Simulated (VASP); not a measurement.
A run of VASP 6.6.1 is set up as follows.

Contents of INCAR:

```
SYSTEM = Tl4C
PREC = Accurate
ENCUT = 520
EDIFF = 1E-7
ISMEAR = 0
SIGMA = 0.1
LREAL = .False.
LASPH = .True.
NELM = 100
ALGO = Fast
ISIF = 2
LWAVE = .False.
LCHARG = .True.
LDIPOL = .True.
IDIPOL = 3
DIPOL = 0.5 0.5 0.504
GGA = PS
LELF = .True.
LVHAR = .True.
LVACPOTAV = .True.
NBANDS = 36
```

KPOINTS

```
Automatic mesh
0
Gamma
  9 9 1
  0 0 0
```

Contents of POSCAR:

```
Tl4C
1.0
    3.5018736786      0.0000000000      0.0000000000
   -1.7509368393      3.0327115666      0.0000000000
    0.0000000000      0.0000000000     27.0910024653
Tl C
4 1
Direct
    0.6666666667      0.3333333333      0.3137573078
    0.3333333333      0.6666666666      0.4133106863
    0.6666666667      0.3333333333      0.5090112278
    0.3333333333      0.6666666666      0.6073192158
    0.3333333333      1.1666666666      0.6769167263
```

Potentials or basis: VASP PAW PBE potentials, release 64 (Tl_d, C).

Launch:

```console
$ cat potpaw_PBE.64/Tl_d/POTCAR potpaw_PBE.64/C/POTCAR > POTCAR
$ mpirun -np 1 vasp_std > vasp.out
```

Predict the work function of the upper face.

6.35 eV.

Estimate the band gap on the k mesh.

none (metal or under the smearing width).

Estimate the work function of the lower face.

3.50 eV.

Estimate the largest force.

1.429 eV/Å.

Forces in eV/Å, atoms in the order of the input:
```
Tl   0.000  0.000 -0.024
Tl  -0.045 -0.026 -0.138
Tl   0.029  0.017  0.154
Tl  -0.021 -0.012  1.429
C    0.038  0.022 -1.420
```

Caveat: the PAW data sets were made with another functional, which shifts forces and pressure a little. Spin-orbit coupling is left out, which matters for the levels of Tl.

The PBEsol single point behind this (5 atoms in its input) took 4.2 min of wall time on one MPI rank of Intel Xeon 6975P-C (Granite Rapids). The host was shared with other jobs.
